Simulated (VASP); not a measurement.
# LaMg3 (Pm-3m) in VASP: notebook

The runs below take LaMg3 through single point, with PBEsol.

Everything below comes from runs of VASP 6.6.1. Logs are shortened: lines on timing, memory, paths and dates and some standing lists are left out, and cuts for length are marked.

### 1 The cell of the first run

Symmetry: Pm-3m, No. 221, cubic system. Conventional cell: a = 4.293 Å, b = 4.293 Å, c = 4.293 Å, α = 90.00°, β = 90.00°, γ = 90.00°. Within 4.0 Å of La (site symmetry m-3m) lie 12 Mg at 3.04 Å. Within 4.0 Å of Mg (site symmetry 4/mmm) lie 4 La at 3.04 Å and 8 Mg at 3.04 Å.

### 2 Single point, PBEsol

Input file INCAR:

```
SYSTEM = LaMg3
  PREC = Accurate
  ENCUT = 520
  EDIFF = 1E-6
  ISMEAR = -1
  SIGMA = 0.15
  LREAL = .FALSE.
  LASPH = .TRUE.
  NELM = 100
  ALGO = Normal
  ISIF = 2
  LWAVE = .FALSE.
  LCHARG = .FALSE.
  GGA = PS
  NBANDS = 16
```

Input file KPOINTS:

```
Automatic mesh
0
G
  5 5 5
  0 0 0
```

Input file POSCAR:

```
LaMg3
1.0
    4.2933697302      0.0000000000      0.0000000000
    0.0000000000      4.2933697302      0.0000000000
    0.0000000000      0.0000000000      4.2933697302
La Mg
1 3
Direct
    0.0000000000      0.0000000000      0.0000000000
    0.5000000000      0.5000000000      0.0000000000
    0.5000000000      0.0000000000      0.5000000000
    0.0000000000      0.5000000000      0.5000000000
```

Potentials or basis: VASP PAW PBE potentials, release 64 (La, Mg).

On the command line:

```console
cat potpaw_PBE.64/La/POTCAR potpaw_PBE.64/Mg/POTCAR > POTCAR
mpirun -np 1 vasp_std > vasp.out
```

OUTCAR:

```text
SYSTEM = LaMg3
   PREC = Accurate
   ENCUT = 520
   EDIFF = 1E-6
   ISMEAR = -1
   LREAL = .FALSE.
   LASPH = .TRUE.
   NELM = 100
   ISIF = 2
   GGA = PS

 ion  position               nearest neighbor table
   1  0.000  0.000  0.000-   2 3.04   3 3.04   4 3.04   3 3.04   4 3.04   2 3.04   4 3.04   4 3.04
                             2 3.04   3 3.04   3 3.04   2 3.04
   2  0.500  0.500  0.000-   1 3.04   3 3.04   4 3.04   3 3.04   4 3.04   1 3.04   3 3.04   3 3.04
                             1 3.04   4 3.04   4 3.04   1 3.04
   3  0.500  0.000  0.500-   1 3.04   2 3.04   4 3.04   1 3.04   2 3.04   2 3.04   4 3.04   2 3.04
                             1 3.04   4 3.04   1 3.04   4 3.04
   4  0.000  0.500  0.500-   1 3.04   2 3.04   3 3.04   1 3.04   2 3.04   1 3.04   3 3.04   1 3.04
                             2 3.04   3 3.04   2 3.04   3 3.04

  LATTYP: Found a simple cubic cell.
 ALAT       =     4.2933697302

  Lattice vectors:

 A1 = (   4.2933697302,   0.0000000000,   0.0000000000)
 A2 = (   0.0000000000,   4.2933697302,   0.0000000000)
 A3 = (   0.0000000000,   0.0000000000,   4.2933697302)

Analysis of symmetry for initial positions (statically):
=====================================================================
 Subroutine PRICEL returns:
 Original cell was already a primitive cell.

 Routine SETGRP: Setting up the symmetry group for a
 simple cubic supercell.

 Subroutine GETGRP returns: Found 48 space group operations
 (whereof 48 operations were pure point group operations)
 out of a pool of 48 trial point group operations.

The static configuration has the point symmetry O_h .

Analysis of symmetry for dynamics (positions and initial velocities):
=====================================================================
 Subroutine PRICEL returns:
 Original cell was already a primitive cell.

 Routine SETGRP: Setting up the symmetry group for a
 simple cubic supercell.

 Subroutine GETGRP returns: Found 48 space group operations
 (whereof 48 operations were pure point group operations)
 out of a pool of 48 trial point group operations.

The dynamic configuration has the point symmetry O_h .

 Subroutine INISYM returns: Found 48 space group operations
 (whereof 48 operations are pure point group operations),
 and found     1 'primitive' translations

----------------------------------------------------------------------------------------

                                     Primitive cell

  volume of cell :      79.1398

  direct lattice vectors                    reciprocal lattice vectors
     4.293369730  0.000000000  0.000000000     0.232917280  0.000000000  0.000000000
     0.000000000  4.293369730  0.000000000     0.000000000  0.232917280  0.000000000
     0.000000000  0.000000000  4.293369730     0.000000000  0.000000000  0.232917280

  length of vectors
     4.293369730  4.293369730  4.293369730     0.232917280  0.232917280  0.232917280

  position of ions in fractional coordinates (direct lattice)
     0.000000000  0.000000000  0.000000000
     0.500000000  0.500000000  0.000000000
     0.500000000  0.000000000  0.500000000
     0.000000000  0.500000000  0.500000000

  ion indices of the primitive-cell ions
   primitive index   ion index
                 1           1
                 2           2
                 3           3
                 4           4

----------------------------------------------------------------------------------------

 KPOINTS: Automatic mesh

Automatic generation of k-mesh.
 Grid dimensions read from file:
 generate k-points for:    5    5    5

 Generating k-lattice:

  Cartesian coordinates                     Fractional coordinates (reciprocal lattice)
     0.046583456  0.000000000  0.000000000     0.200000000  0.000000000  0.000000000
     0.000000000  0.046583456  0.000000000     0.000000000  0.200000000  0.000000000
     0.000000000  0.000000000  0.046583456     0.000000000  0.000000000  0.200000000

  Length of vectors
     0.046583456  0.046583456  0.046583456

  Shift w.r.t. Gamma in fractional coordinates (k-lattice)
     0.000000000  0.000000000  0.000000000

 Subroutine IBZKPT returns following result:
 ===========================================

 Found     10 irreducible k-points:

 Following reciprocal coordinates:
            Coordinates               Weight
  0.000000  0.000000  0.000000      1.000000
  0.200000  0.000000  0.000000      6.000000
  0.400000  0.000000  0.000000      6.000000
  0.200000  0.200000  0.000000     12.000000
  0.400000  0.200000  0.000000     24.000000
  0.400000  0.400000  0.000000     12.000000
  0.200000  0.200000  0.200000      8.000000
  0.400000  0.200000  0.200000     24.000000
  0.400000  0.400000  0.200000     24.000000
  0.400000  0.400000  0.400000      8.000000
   k-points           NKPTS =     10   k-points in BZ     NKDIM =     10   number of bands    NBANDS=     16
   number of dos      NEDOS =    301   number of ions     NIONS =      4
   total plane-waves  NPLWV =  32768
   dimension x,y,z NGX =    32 NGY =   32 NGZ =   32
   dimension x,y,z NGXF=    64 NGYF=   64 NGZF=   64
   ions per type =               1   3
   NGX,Y,Z   is equivalent  to a cutoff of  12.39, 12.39, 12.39 a.u.
   NGXF,Y,Z  is equivalent  to a cutoff of  24.78, 24.78, 24.78 a.u.
 SYSTEM =  LaMg3
   PREC   = accura    normal or accurate (medium, high low for compatibility)
   ISTART =      0    job   : 0-new  1-cont  2-samecut
   ICHARG =      2    charge: 1-file 2-atom 10-const
   ISPIN  =      1    spin polarized calculation?
   LNONCOLLINEAR =      F non collinear calculations
   LSORBIT =      F    spin-orbit coupling
   LASPH  =      T    aspherical Exc in radial PAW
   ENCUT  =  520.0 eV  38.22 Ry    6.18 a.u.   7.98  7.98  7.98*2*pi/ulx,y,z
   NELM   =    100;   NELMIN=  2; NELMDL= -5     # of ELM steps
   EDIFF  = 0.1E-05   stopping-criterion for ELM
   LREAL  =      F    real-space projection
   EDIFFG = 0.1E-04   stopping-criterion for IOM
   NSW    =      0    number of steps for IOM
   IBRION =     -1    ionic relax: 0-MD 1-quasi-New 2-CG
   NFREE  =      0    steps in history (QN), initial steepest desc. (CG)
   ISIF   =      2    stress and relaxation
   ISYM   =      2    0-nonsym 1-usesym 2-fastsym
   POTIM  = 0.5000    time-step for ionic-motion
   TEBEG  =    0.0;   TEEND  =   0.0 temperature during run
   PSTRESS=    0.0 pullay stress
   NELECT =      17.0000    total number of electrons
   NUPDOWN=      -1.0000    fix difference up-down
   EMIN   =  10.00;   EMAX   =-10.00  energy-range for DOS
   EFERMI =   0.00;   METHOD = LEGACY
   ISMEAR =    -1;   SIGMA  =   0.15  broadening in eV -4-tet -1-fermi 0-gaus
   EFERMI_NEDOS =   21; number of points for ismear=-14 and -15
   IALGO  =     38    algorithm
   IMIX   =      4    mixing-type and parameters
     AMIX     =   0.40;   BMIX     =  1.00
     AMIX_MAG =   1.60;   BMIX_MAG =  1.00
  volume/ion in A,a.u.               =      19.78       133.52
  Fermi-wavevector in a.u.,A,eV,Ry     =   0.980452  1.852785 13.079082  0.961285
  Thomas-Fermi vector in A             =   2.111383
   LORBIT       =      0    0 simple, 1 ext, 2 COOP (PROOUT), +10 PAW based schemes
   GGA     = PS    functional components
   LHFCALC =     F    Hartree Fock is set to
   AEXX    =    0.0000 exact exchange contribution
   IVDW    =     0    specifies the selected vdW correction
   LEPSILON=     F    determine dielectric tensor
   LRPA    =     F    only Hartree local field effects (RPA)
 non-spin polarized calculation
  energy-cutoff  :      520.00
  volume of cell :       79.14
 maximum number of plane-waves:      2158
 NGX is ok and might be reduce to    32
   NGX = 15   NGY = 15   NGZ = 15

 number of electron      16.9999996 magnetization

 Free energy of the ion-electron system (eV)
  ---------------------------------------------------
  ext. energy  EPLUGINS =         0.00000000
  ---------------------------------------------------
  free energy    TOTEN  =        -9.30081716 eV

  energy without entropy =       -9.08007995  energy(sigma->0) =       -9.19044855

 E-fermi :   6.2601     XC(G=0):  -9.9999

 val. band max:        6.0821459207   @ k =   0.4000   0.2000   0.0000
 cond. band min:       6.3188046061   @ k =   0.2000   0.2000   0.2000
 fundamental gap:      0.2366586854
 Fermi energy:         6.2601015245

 k-point     1 :       0.0000    0.0000    0.0000
  band No.  band energies     occupation
      1     -25.6785      2.00000
      2      -9.5278      2.00000
      3      -9.5278      2.00000
      4      -9.5278      2.00000
      5      -0.1603      2.00000
      6       4.5433      1.99998
[... 8 lines left out ...]
     15       8.7089      0.00000
     16       8.7089      0.00000

 k-point     2 :       0.2000    0.0000    0.0000
  band No.  band energies     occupation
      1     -25.6722      2.00000
      2      -9.6604      2.00000
      3      -9.5181      2.00000
      4      -9.5181      2.00000
      5       0.2866      2.00000
      6       4.3548      1.99999
[... 8 lines left out ...]
     15       9.0588      0.00000
     16       9.0588      0.00000

 k-point     3 :       0.4000    0.0000    0.0000
  band No.  band energies     occupation
      1     -25.6620      2.00000
      2      -9.8627      2.00000
      3      -9.5022      2.00000
      4      -9.5022      2.00000
      5       1.4360      2.00000
      6       2.9853      2.00000
[... 8 lines left out ...]
     15       9.0001      0.00000
     16       9.2038      0.00000
[... 96 lines left out ...]
 k-point     9 :       0.4000    0.4000    0.2000
  band No.  band energies     occupation
      1     -25.6417      2.00000
      2      -9.7908      2.00000
      3      -9.7838      2.00000
      4      -9.5864      2.00000
      5       2.2523      2.00000
      6       3.9365      2.00000
[... 8 lines left out ...]
     15       9.1317      0.00000
     16       9.1430      0.00000

 k-point    10 :       0.4000    0.4000    0.4000
  band No.  band energies     occupation
      1     -25.6333      2.00000
      2      -9.7614      2.00000
      3      -9.7522      2.00000
      4      -9.7522      2.00000
      5       2.8176      2.00000
      6       3.7317      2.00000
[... 8 lines left out ...]
     15       9.1871      0.00000
     16       9.1906      0.00000

------------------------ aborting loop because EDIFF is reached ----------------------------------------

  FORCE on cell =-STRESS in cart. coord.  units (eV):
  Direction    XX          YY          ZZ          XY          YZ          ZX
  --------------------------------------------------------------------------------------
  -------------------------------------------------------------------------------------
  Total        9.9388292      9.9388292      9.9388292      0.0000000     -0.0000000      0.0000000
  in kB      201.2106388    201.2106388    201.2106388      0.0000000     -0.0000000      0.0000000
  external PRESSURE =     201.2106388 kB  Pullay stress =       0.0000000 kB

 VOLUME and BASIS-vectors are now :
 -----------------------------------------------------------------------------
  energy-cutoff  :      520.00
  volume of cell :       79.14
      direct lattice vectors                 reciprocal lattice vectors
     4.293369730  0.000000000  0.000000000     0.232917280  0.000000000  0.000000000
     0.000000000  4.293369730  0.000000000     0.000000000  0.232917280  0.000000000
     0.000000000  0.000000000  4.293369730     0.000000000  0.000000000  0.232917280

 POSITION                                       TOTAL-FORCE (eV/Angst)
 -----------------------------------------------------------------------------------
      0.00000      0.00000      0.00000         0.000000      0.000000      0.000000
      2.14668      2.14668      0.00000         0.000000      0.000000      0.000000
      2.14668      0.00000      2.14668         0.000000      0.000000      0.000000
      0.00000      2.14668      2.14668         0.000000      0.000000      0.000000
 -----------------------------------------------------------------------------------
    total drift:                               -0.000000      0.000000      0.000000

  FREE ENERGIE OF THE ION-ELECTRON SYSTEM (eV)
  ---------------------------------------------------
  free  energy   TOTEN  =        -9.3008171571 eV

  energy  without entropy=       -9.0800799510  energy(sigma->0) =       -9.19044855
```

Run time: 12 s. Hardware: 1 thread of Intel Xeon 6975P-C (Granite Rapids), shared host; peak memory 0.18 GiB.

What came out:

- Free energy: -9.3008 eV
- Pressure: 20.1 GPa
- Band gap on the k mesh: zero (an odd number of electrons rules out a gap without spin polarisation)

Levels at points of the mesh, in eV from the Fermi level:
```
           k point  band 6  band 7  band 8  band 9  band 10  band 11
(0.00, 0.00, 0.00)   -1.72   -1.72    1.07    1.07     1.07     2.03
```

Caveat: the cell stands under pressure; the PAW data sets were made with another functional, which shifts forces and pressure a little; spin-orbit coupling is left out, which moves the levels of the heavy elements.

### 3 Single point, PBEsol

This run uses another cell than the first one, of 22.41 Å³/atom.

INCAR: that of step 2 with these lines changed.

```diff
@@ -8,3 +8,3 @@
   LASPH = .TRUE.
-  NELM = 100
+  NELM = 80
   ALGO = Normal
```

Input file KPOINTS:

```
regular mesh
0
G
  5 5 5
  0 0 0
```

Input file POSCAR:

```
LaMg3
1.0
    4.4752938531      0.0000000000      0.0000000000
    0.0000000000      4.4752938531      0.0000000000
    0.0000000000      0.0000000000      4.4752938531
La Mg
1 3
Direct
    0.0000000000      0.0000000000      0.0000000000
    0.5000000000      0.5000000000      0.0000000000
    0.5000000000      0.0000000000      0.5000000000
    0.0000000000      0.5000000000      0.5000000000
```

Potentials or basis: VASP PAW PBE potentials, release 64 (La, Mg).

On the command line:

```console
cat potpaw_PBE.64/La/POTCAR potpaw_PBE.64/Mg/POTCAR > POTCAR
mpirun -np 1 vasp_std > vasp.out
```

Wall time 14 s (1 thread of Intel Xeon 6975P-C (Granite Rapids), shared host); peak memory 0.21 GiB.

It converged, with:

- Free energy: -10.2633 eV
- Pressure: 10.0 GPa
- Band gap on the k mesh: zero (an odd number of electrons rules out a gap without spin polarisation)

Levels at points of the mesh, in eV from the Fermi level:
```
           k point  band 6  band 7  band 8  band 9  band 10  band 11
(0.00, 0.00, 0.00)   -1.46   -1.46    0.91    0.91     0.91     1.96
```

Caveat: the cell stands under pressure; the PAW data sets were made with another functional, which shifts forces and pressure a little; spin-orbit coupling is left out, which moves the levels of the heavy elements.

### 4 Single point, PBEsol

This run uses another cell than the first one, of 27.36 Å³/atom.

Input file INCAR:

```
PREC     = Accurate       # precision mode
ENCUT    = 520            # plane-wave cutoff, eV
EDIFF    = 1E-7           # SCF threshold, eV
ISMEAR   = -1             # smearing method
SIGMA    = 0.15           # smearing width, eV
LREAL    = F              # projectors in reciprocal space
LASPH    = T              # aspherical terms in the spheres
NELM     = 100            # most SCF steps
ALGO     = Normal         # electronic algorithm
ISIF     = 2              # what is computed and relaxed
LWAVE    = F              # write WAVECAR
LCHARG   = F              # write CHGCAR
GGA      = PS             # functional
NBANDS   = 16             # bands
```

Input file KPOINTS:

```
Automatic mesh
0
Gamma
  5 5 5
```

Input file POSCAR:

```
LaMg3
1.0
    4.7835125721      0.0000000000      0.0000000000
    0.0000000000      4.7835125721      0.0000000000
    0.0000000000      0.0000000000      4.7835125721
La Mg
1 3
Direct
    0.0000000000      0.0000000000      0.0000000000
    0.5000000000      0.5000000000      0.0000000000
    0.5000000000      0.0000000000      0.5000000000
    0.0000000000      0.5000000000      0.5000000000
```

On the command line:

```console
cat potpaw_PBE.64/La/POTCAR potpaw_PBE.64/Mg/POTCAR > POTCAR
mpirun -np 1 vasp_std > vasp.out
```

It took 14 s on 1 thread of Intel Xeon 6975P-C (Granite Rapids), shared host; peak memory 0.21 GiB.

It converged, with:

```yaml
Free_energy: -10.7968 eV
Pressure: 0.0 GPa
Band_gap_on_the_k_mesh: zero (an odd number of electrons rules out a gap without spin polarisation)
```

Levels at points of the mesh, in eV from the Fermi level:
```tsv
k point	band 5	band 6	band 7	band 8	band 9	band 10	band 11	band 12
(0.00, 0.00, 0.00)	-5.54	-1.16	-1.16	0.68	0.68	0.68	1.79	1.79
```

Caveat: the PAW data sets were made with another functional, which shifts forces and pressure a little; spin-orbit coupling is left out, which moves the levels of the heavy elements.

### 5 The runs side by side

| cell | gap on the mesh (eV) | pressure (GPa) |
| --- | --- | --- |
| a = 4.293 Å, 4 atoms | none | 20.1 |
| a = 4.475 Å, 4 atoms | none | 10.0 |
| a = 4.784 Å, 4 atoms | none | 0.0 |

Alike in all rows: task single point; level PBEsol; potentials or basis VASP PAW PBE potentials, release 64 (La, Mg); no spin polarisation; k mesh 5 × 5 × 5; cutoff (eV) 520; smearing fermi-dirac 0.15 eV.

Caveats: the PAW data sets were made with another functional, which shifts forces and pressure a little; spin-orbit coupling is left out, which moves the levels of the heavy elements; the cell stands under pressure (at least some runs).

Total energies depend on the potentials used, so only differences within one code and one set of settings carry meaning.
